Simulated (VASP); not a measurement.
# CaMg (Amm2) in VASP: a series of runs

CaMg is run at these levels: r2SCAN; tasks: single point.

Everything below comes from runs of VASP 6.6.1. Logs are shortened: lines on timing, memory, paths and dates and some standing lists are left out, and cuts for length are marked.

## Step 1: The cell of the first run

Symmetry: Amm2, No. 38, orthorhombic system. Conventional cell: a = 3.862 Å, b = 5.696 Å, c = 5.696 Å, α = 90.00°, β = 90.00°, γ = 90.00°. Within 4.5 Å of Ca (site symmetry mm2) lie 8 Mg at 3.40 to 3.48 Å and 6 Ca at 3.86 to 4.03 Å. Within 4.5 Å of Mg (site symmetry mm2) lie 8 Ca at 3.40 to 3.48 Å and 6 Mg at 3.86 to 4.03 Å.

## Step 2: Single point, r2SCAN (all Mg atoms moved -0.050 Å, as atom 2 along Cartesian [1 1 0])

File POSCAR:

```
CaMg
1.0
    4.0273723800      0.0000000000      0.0000000000
    0.0000000000      4.0273723800      0.0000000000
    0.0000000000      0.0000000000      3.8616243500
Ca Mg
1 1
Direct
    0.0000000000      0.0000000000      0.5000000000
    0.4912212391      0.4912212391      0.0000000000
```

File INCAR.step1:

```
SYSTEM = CaMg
ALGO     = Normal         ! electronic algorithm
EDIFF    = 1E-4           ! SCF threshold, eV
ENCUT    = 520            ! plane-wave cutoff, eV
GGA      = PE             ! functional
ISMEAR   = 0              ! smearing method
LASPH    = .TRUE.         ! aspherical terms in the spheres
LCHARG   = .FALSE.        ! write CHGCAR
LREAL    = .FALSE.        ! projectors in reciprocal space
LWAVE    = .TRUE.         ! write WAVECAR
NBANDS   = 13             ! bands
NELM     = 100            ! most SCF steps
PREC     = Accurate       ! precision mode
SIGMA    = 0.15           ! smearing width, eV
```

File INCAR.step2:

```
SYSTEM = CaMg
ALGO     = Normal         ! electronic algorithm
EDIFF    = 1E-6           ! SCF threshold, eV
ENCUT    = 520            ! plane-wave cutoff, eV
ISIF     = 2              ! what is computed and relaxed
ISMEAR   = 0              ! smearing method
ISTART   = 1            
LASPH    = .TRUE.         ! aspherical terms in the spheres
LCHARG   = .FALSE.        ! write CHGCAR
LMIXTAU  = .TRUE.       
LREAL    = .FALSE.        ! projectors in reciprocal space
LWAVE    = .FALSE.        ! write WAVECAR
METAGGA  = R2SCAN         ! meta-GGA
NBANDS   = 13             ! bands
NELM     = 100            ! most SCF steps
PREC     = Accurate       ! precision mode
SIGMA    = 0.15           ! smearing width, eV
```

File KPOINTS:

```
k-points
0
G
  12 12 12
  0 0 0
```

Potentials or basis: VASP PAW PBE potentials, release 64 (Ca_sv, Mg).

Run with:

```
> cat potpaw_PBE.64/Ca_sv/POTCAR potpaw_PBE.64/Mg/POTCAR > POTCAR
> cp INCAR.step1 INCAR
> mpirun -np 1 vasp_std > vasp.out
> cp INCAR.step2 INCAR
> mpirun -np 1 vasp_std > vasp.out
```

OUTCAR:

```text
SYSTEM = CaMg
   EDIFF = 1E-6
   ENCUT = 520
   ISIF = 2
   ISMEAR = 0
   ISTART = 1
   LASPH = .TRUE.
   LREAL = .FALSE.
   METAGGA = R2SCAN
   NELM = 100
   PREC = Accurate

 ion  position               nearest neighbor table
   1  0.000  0.000  0.500-   2 3.40   2 3.40
   2  0.491  0.491  0.000-   1 3.40   1 3.40

  LATTYP: Found a simple tetragonal cell.
 ALAT       =     4.0273723800
 C/A-ratio  =     0.9588446227

  Lattice vectors:

 A1 = (   4.0273723800,   0.0000000000,   0.0000000000)
 A2 = (   0.0000000000,   4.0273723800,   0.0000000000)
 A3 = (   0.0000000000,   0.0000000000,   3.8616243500)

Analysis of symmetry for initial positions (statically):
=====================================================================
 Subroutine PRICEL returns:
 Original cell was already a primitive cell.

 Routine SETGRP: Setting up the symmetry group for a
 simple tetragonal supercell.

 Subroutine GETGRP returns: Found  4 space group operations
 (whereof  4 operations were pure point group operations)
 out of a pool of 16 trial point group operations.

The static configuration has the point symmetry C_2v.

Analysis of symmetry for dynamics (positions and initial velocities):
=====================================================================
 Subroutine PRICEL returns:
 Original cell was already a primitive cell.

 Routine SETGRP: Setting up the symmetry group for a
 simple tetragonal supercell.

 Subroutine GETGRP returns: Found  4 space group operations
 (whereof  4 operations were pure point group operations)
 out of a pool of 16 trial point group operations.

The dynamic configuration has the point symmetry C_2v.

 Subroutine INISYM returns: Found  4 space group operations
 (whereof  4 operations are pure point group operations),
 and found     1 'primitive' translations

----------------------------------------------------------------------------------------

                                     Primitive cell

  volume of cell :      62.6345

  direct lattice vectors                    reciprocal lattice vectors
     4.027372380  0.000000000  0.000000000     0.248300854  0.000000000  0.000000000
     0.000000000  4.027372380  0.000000000     0.000000000  0.248300854  0.000000000
     0.000000000  0.000000000  3.861624350     0.000000000  0.000000000  0.258958384

  length of vectors
     4.027372380  4.027372380  3.861624350     0.248300854  0.248300854  0.258958384

  position of ions in fractional coordinates (direct lattice)
     0.000000000  0.000000000  0.500000000
     0.491221239  0.491221239  0.000000000

  ion indices of the primitive-cell ions
   primitive index   ion index
                 1           1
                 2           2

----------------------------------------------------------------------------------------

 KPOINTS: k-points

Automatic generation of k-mesh.
 Grid dimensions read from file:
 generate k-points for:   12   12   12

 Generating k-lattice:

  Cartesian coordinates                     Fractional coordinates (reciprocal lattice)
     0.020691738  0.000000000  0.000000000     0.083333333  0.000000000  0.000000000
     0.000000000  0.020691738  0.000000000     0.000000000  0.083333333  0.000000000
     0.000000000  0.000000000  0.021579865     0.000000000  0.000000000  0.083333333

  Length of vectors
     0.020691738  0.020691738  0.021579865

  Shift w.r.t. Gamma in fractional coordinates (k-lattice)
     0.000000000  0.000000000  0.000000000

 Subroutine IBZKPT returns following result:
 ===========================================

 Found    301 irreducible k-points:

 Following reciprocal coordinates:
            Coordinates               Weight
  0.000000  0.000000  0.000000      1.000000
  0.083333  0.000000  0.000000      4.000000
  0.166667  0.000000  0.000000      4.000000
  0.250000  0.000000  0.000000      4.000000
  0.333333  0.000000  0.000000      4.000000
  0.416667  0.000000  0.000000      4.000000
[... 16 lines left out ...]
  0.333333  0.166667  0.000000      4.000000
 -0.166667  0.333333  0.000000      4.000000
 [... further k-points ...]
   k-points           NKPTS =    301   k-points in BZ     NKDIM =    301   number of bands    NBANDS=     13
   number of dos      NEDOS =    301   number of ions     NIONS =      2
   total plane-waves  NPLWV =  27000
   dimension x,y,z NGX =    30 NGY =   30 NGZ =   30
   dimension x,y,z NGXF=    60 NGYF=   60 NGZF=   60
   ions per type =               1   1
   NGX,Y,Z   is equivalent  to a cutoff of  12.38, 12.38, 12.92 a.u.
   NGXF,Y,Z  is equivalent  to a cutoff of  24.77, 24.77, 25.83 a.u.
 SYSTEM =  CaMg
   PREC   = accura    normal or accurate (medium, high low for compatibility)
   ISTART =      1    job   : 0-new  1-cont  2-samecut
   ICHARG =      0    charge: 1-file 2-atom 10-const
   ISPIN  =      1    spin polarized calculation?
   LNONCOLLINEAR =      F non collinear calculations
   LSORBIT =      F    spin-orbit coupling
   LASPH  =      T    aspherical Exc in radial PAW
   ENCUT  =  520.0 eV  38.22 Ry    6.18 a.u.   7.49  7.49  7.18*2*pi/ulx,y,z
   NELM   =    100;   NELMIN=  2; NELMDL=  0     # of ELM steps
   EDIFF  = 0.1E-05   stopping-criterion for ELM
   LREAL  =      F    real-space projection
   EDIFFG = 0.1E-04   stopping-criterion for IOM
   NSW    =      0    number of steps for IOM
   IBRION =     -1    ionic relax: 0-MD 1-quasi-New 2-CG
   NFREE  =      0    steps in history (QN), initial steepest desc. (CG)
   ISIF   =      2    stress and relaxation
   ISYM   =      2    0-nonsym 1-usesym 2-fastsym
   POTIM  = 0.5000    time-step for ionic-motion
   TEBEG  =    0.0;   TEEND  =   0.0 temperature during run
   PSTRESS=    0.0 pullay stress
   NELECT =      12.0000    total number of electrons
   NUPDOWN=      -1.0000    fix difference up-down
   EMIN   =  10.00;   EMAX   =-10.00  energy-range for DOS
   EFERMI =   0.00;   METHOD = LEGACY
   ISMEAR =     0;   SIGMA  =   0.15  broadening in eV -4-tet -1-fermi 0-gaus
   EFERMI_NEDOS =   21; number of points for ismear=-14 and -15
   IALGO  =     38    algorithm
   IMIX   =      4    mixing-type and parameters
     AMIX     =   0.40;   BMIX     =  1.00
     AMIX_MAG =   1.60;   BMIX_MAG =  1.00
  volume/ion in A,a.u.               =      31.32       211.34
  Fermi-wavevector in a.u.,A,eV,Ry     =   0.943765  1.783458 12.118615  0.890693
  Thomas-Fermi vector in A             =   2.071505
   LORBIT       =      0    0 simple, 1 ext, 2 COOP (PROOUT), +10 PAW based schemes
   METAGGA = R2SCAN    functional components
   LHFCALC =     F    Hartree Fock is set to
   AEXX    =    0.0000 exact exchange contribution
   IVDW    =     0    specifies the selected vdW correction
   LEPSILON=     F    determine dielectric tensor
   LRPA    =     F    only Hartree local field effects (RPA)
 non-spin polarized calculation
 Gauss-broadening in eV      SIGMA  =   0.15
  energy-cutoff  :      520.00
  volume of cell :       62.63
 maximum number of plane-waves:      1715
 NGX is ok and might be reduce to    30
   NGX = 15   NGY = 15   NGZ = 15

 number of electron      12.0000000 magnetization

 Free energy of the ion-electron system (eV)
  ---------------------------------------------------
  ext. energy  EPLUGINS =         0.00000000
  ---------------------------------------------------
  free energy    TOTEN  =       -11.33798784 eV

  energy without entropy =      -11.32197336  energy(sigma->0) =      -11.32998060

 E-fermi :   2.1622     XC(G=0):  -8.6558

 val. band max:        2.1595334729   @ k =   0.3333   0.0833   0.3333
 cond. band min:       2.1812362668   @ k =  -0.2500   0.3333   0.3333
 fundamental gap:      0.0217027940
 Fermi energy:         2.1621842035

 k-point     1 :       0.0000    0.0000    0.0000
  band No.  band energies     occupation
      1     -41.1026      2.00000
      2     -21.1982      2.00000
      3     -21.1979      2.00000
      4     -21.1935      2.00000
      5      -3.2744      2.00000
      6       3.3192      0.00000
      7       3.4296      0.00000
      8       6.1522      0.00000
      9       6.1650      0.00000
     10       6.3283      0.00000
     11       6.4711      0.00000
     12       6.4762      0.00000
     13       7.0108      0.00000

 k-point     2 :       0.0833    0.0000    0.0000
  band No.  band energies     occupation
      1     -41.1023      2.00000
      2     -21.2024      2.00000
      3     -21.1977      2.00000
      4     -21.1932      2.00000
      5      -3.2001      2.00000
      6       3.1683      0.00000
      7       3.4492      0.00000
      8       5.7749      0.00000
      9       6.0744      0.00000
     10       6.1976      0.00000
     11       6.4856      0.00000
     12       6.7562      0.00000
     13       7.3378      0.00000

 k-point     3 :       0.1667    0.0000    0.0000
  band No.  band energies     occupation
      1     -41.1017      2.00000
      2     -21.2141      2.00000
      3     -21.1967      2.00000
      4     -21.1923      2.00000
      5      -2.9794      2.00000
      6       2.6518      0.00000
      7       3.5638      0.00000
      8       5.3804      0.00000
      9       5.8163      0.00000
     10       6.0274      0.00000
     11       6.5146      0.00000
     12       7.3019      0.00000
     13       7.8802      0.00000
[... 305 lines left out ...]
 k-point    23 :       0.3333    0.1667    0.0000
  band No.  band energies     occupation
      1     -41.0992      2.00000
      2     -21.2439      2.00000
      3     -21.2093      2.00000
      4     -21.1883      2.00000
      5      -1.8638      2.00000
      6       1.2217      2.00000
      7       3.3469      0.00000
      8       4.5132      0.00000
      9       5.3375      0.00000
     10       6.2280      0.00000
     11       6.7771      0.00000
     12       7.6581      0.00000
     13       9.1675      0.00000

 k-point    24 :      -0.1667    0.3333    0.0000
  band No.  band energies     occupation
      1     -41.0992      2.00000
      2     -21.2439      2.00000
      3     -21.2093      2.00000
      4     -21.1883      2.00000
      5      -1.8639      2.00000
      6       1.2218      2.00000
      7       3.3470      0.00000
      8       4.5135      0.00000
      9       5.3380      0.00000
     10       6.2273      0.00000
     11       6.7757      0.00000
     12       7.6576      0.00000
     13       9.1685      0.00000

 [... further k-points ...]

------------------------ aborting loop because EDIFF is reached ----------------------------------------

  FORCE on cell =-STRESS in cart. coord.  units (eV):
  Direction    XX          YY          ZZ          XY          YZ          ZX
  --------------------------------------------------------------------------------------
  -------------------------------------------------------------------------------------
  Total       -0.0672261     -0.0672261      0.1564544      0.0075227      0.0000000      0.0000000
  in kB       -1.7196288     -1.7196288      4.0020698      0.1924278      0.0000000      0.0000000
  external PRESSURE =       0.1876040 kB  Pullay stress =       0.0000000 kB

 VOLUME and BASIS-vectors are now :
 -----------------------------------------------------------------------------
  energy-cutoff  :      520.00
  volume of cell :       62.63
      direct lattice vectors                 reciprocal lattice vectors
     4.027372380  0.000000000  0.000000000     0.248300854  0.000000000  0.000000000
     0.000000000  4.027372380  0.000000000     0.000000000  0.248300854  0.000000000
     0.000000000  0.000000000  3.861624350     0.000000000  0.000000000  0.258958384

 POSITION                                       TOTAL-FORCE (eV/Angst)
 -----------------------------------------------------------------------------------
      0.00000      0.00000      1.93081        -0.087053     -0.087053      0.000000
      1.97833      1.97833      0.00000         0.087053      0.087053      0.000000
 -----------------------------------------------------------------------------------
    total drift:                               -0.000021     -0.000021     -0.000000

  FREE ENERGIE OF THE ION-ELECTRON SYSTEM (eV)
  ---------------------------------------------------
  free  energy   TOTEN  =       -11.3379878390 eV

  energy  without entropy=      -11.3219733567  energy(sigma->0) =      -11.32998060
```

Run time: 13 min. Hardware: 1 thread of Intel Xeon Platinum 8488C (Sapphire Rapids), shared host; peak memory 0.4 GiB.

What came out:

```
Free energy            : -11.3380 eV
Pressure               : 0.0 GPa
Largest force          : 0.123 eV/Å
Band gap on the k mesh : zero (bands 6 and 7 overlap by 1.69 eV)
```

Forces in eV/Å, atoms in the order of the input:
```
Ca  -0.087 -0.087  0.000
Mg   0.087  0.087  0.000
```

Levels at points of the mesh, in eV from the Fermi level:
| k point | band 3 | band 4 | band 5 | band 6 | band 7 | band 8 | band 9 | band 10 |
| --- | --- | --- | --- | --- | --- | --- | --- | --- |
| (0.00, 0.00, 0.00) | -23.36 | -23.36 | -5.44 | 1.16 | 1.27 | 3.99 | 4.00 | 4.17 |
| (0.50, 0.00, 0.00) | -23.35 | -23.35 | -3.21 | -2.60 | 2.04 | 2.45 | 2.88 | 4.48 |
| (0.50, 0.50, 0.00) | -23.42 | -23.35 | -2.00 | -0.54 | -0.53 | 0.39 | 3.40 | 3.40 |
| (0.00, 0.00, 0.50) | -23.35 | -23.35 | -2.96 | -2.45 | 2.14 | 2.46 | 2.46 | 4.39 |
| (0.50, 0.00, 0.50) | -23.41 | -23.35 | -1.82 | -0.40 | -0.32 | 0.55 | 3.06 | 3.19 |
| (0.50, 0.50, 0.50) | -23.40 | -23.40 | -0.29 | -0.29 | -0.26 | 1.71 | 2.84 | 2.84 |

Caveat: the cell differs from its parent crystal (all Mg atoms moved -0.050 Å, as atom 2 along Cartesian [1 1 0]); the PAW data sets were made with another functional, which shifts forces and pressure a little.

[end of part 1 of 2]

The gap in the log of VASP goes by the Fermi energy; the results here count the filled bands.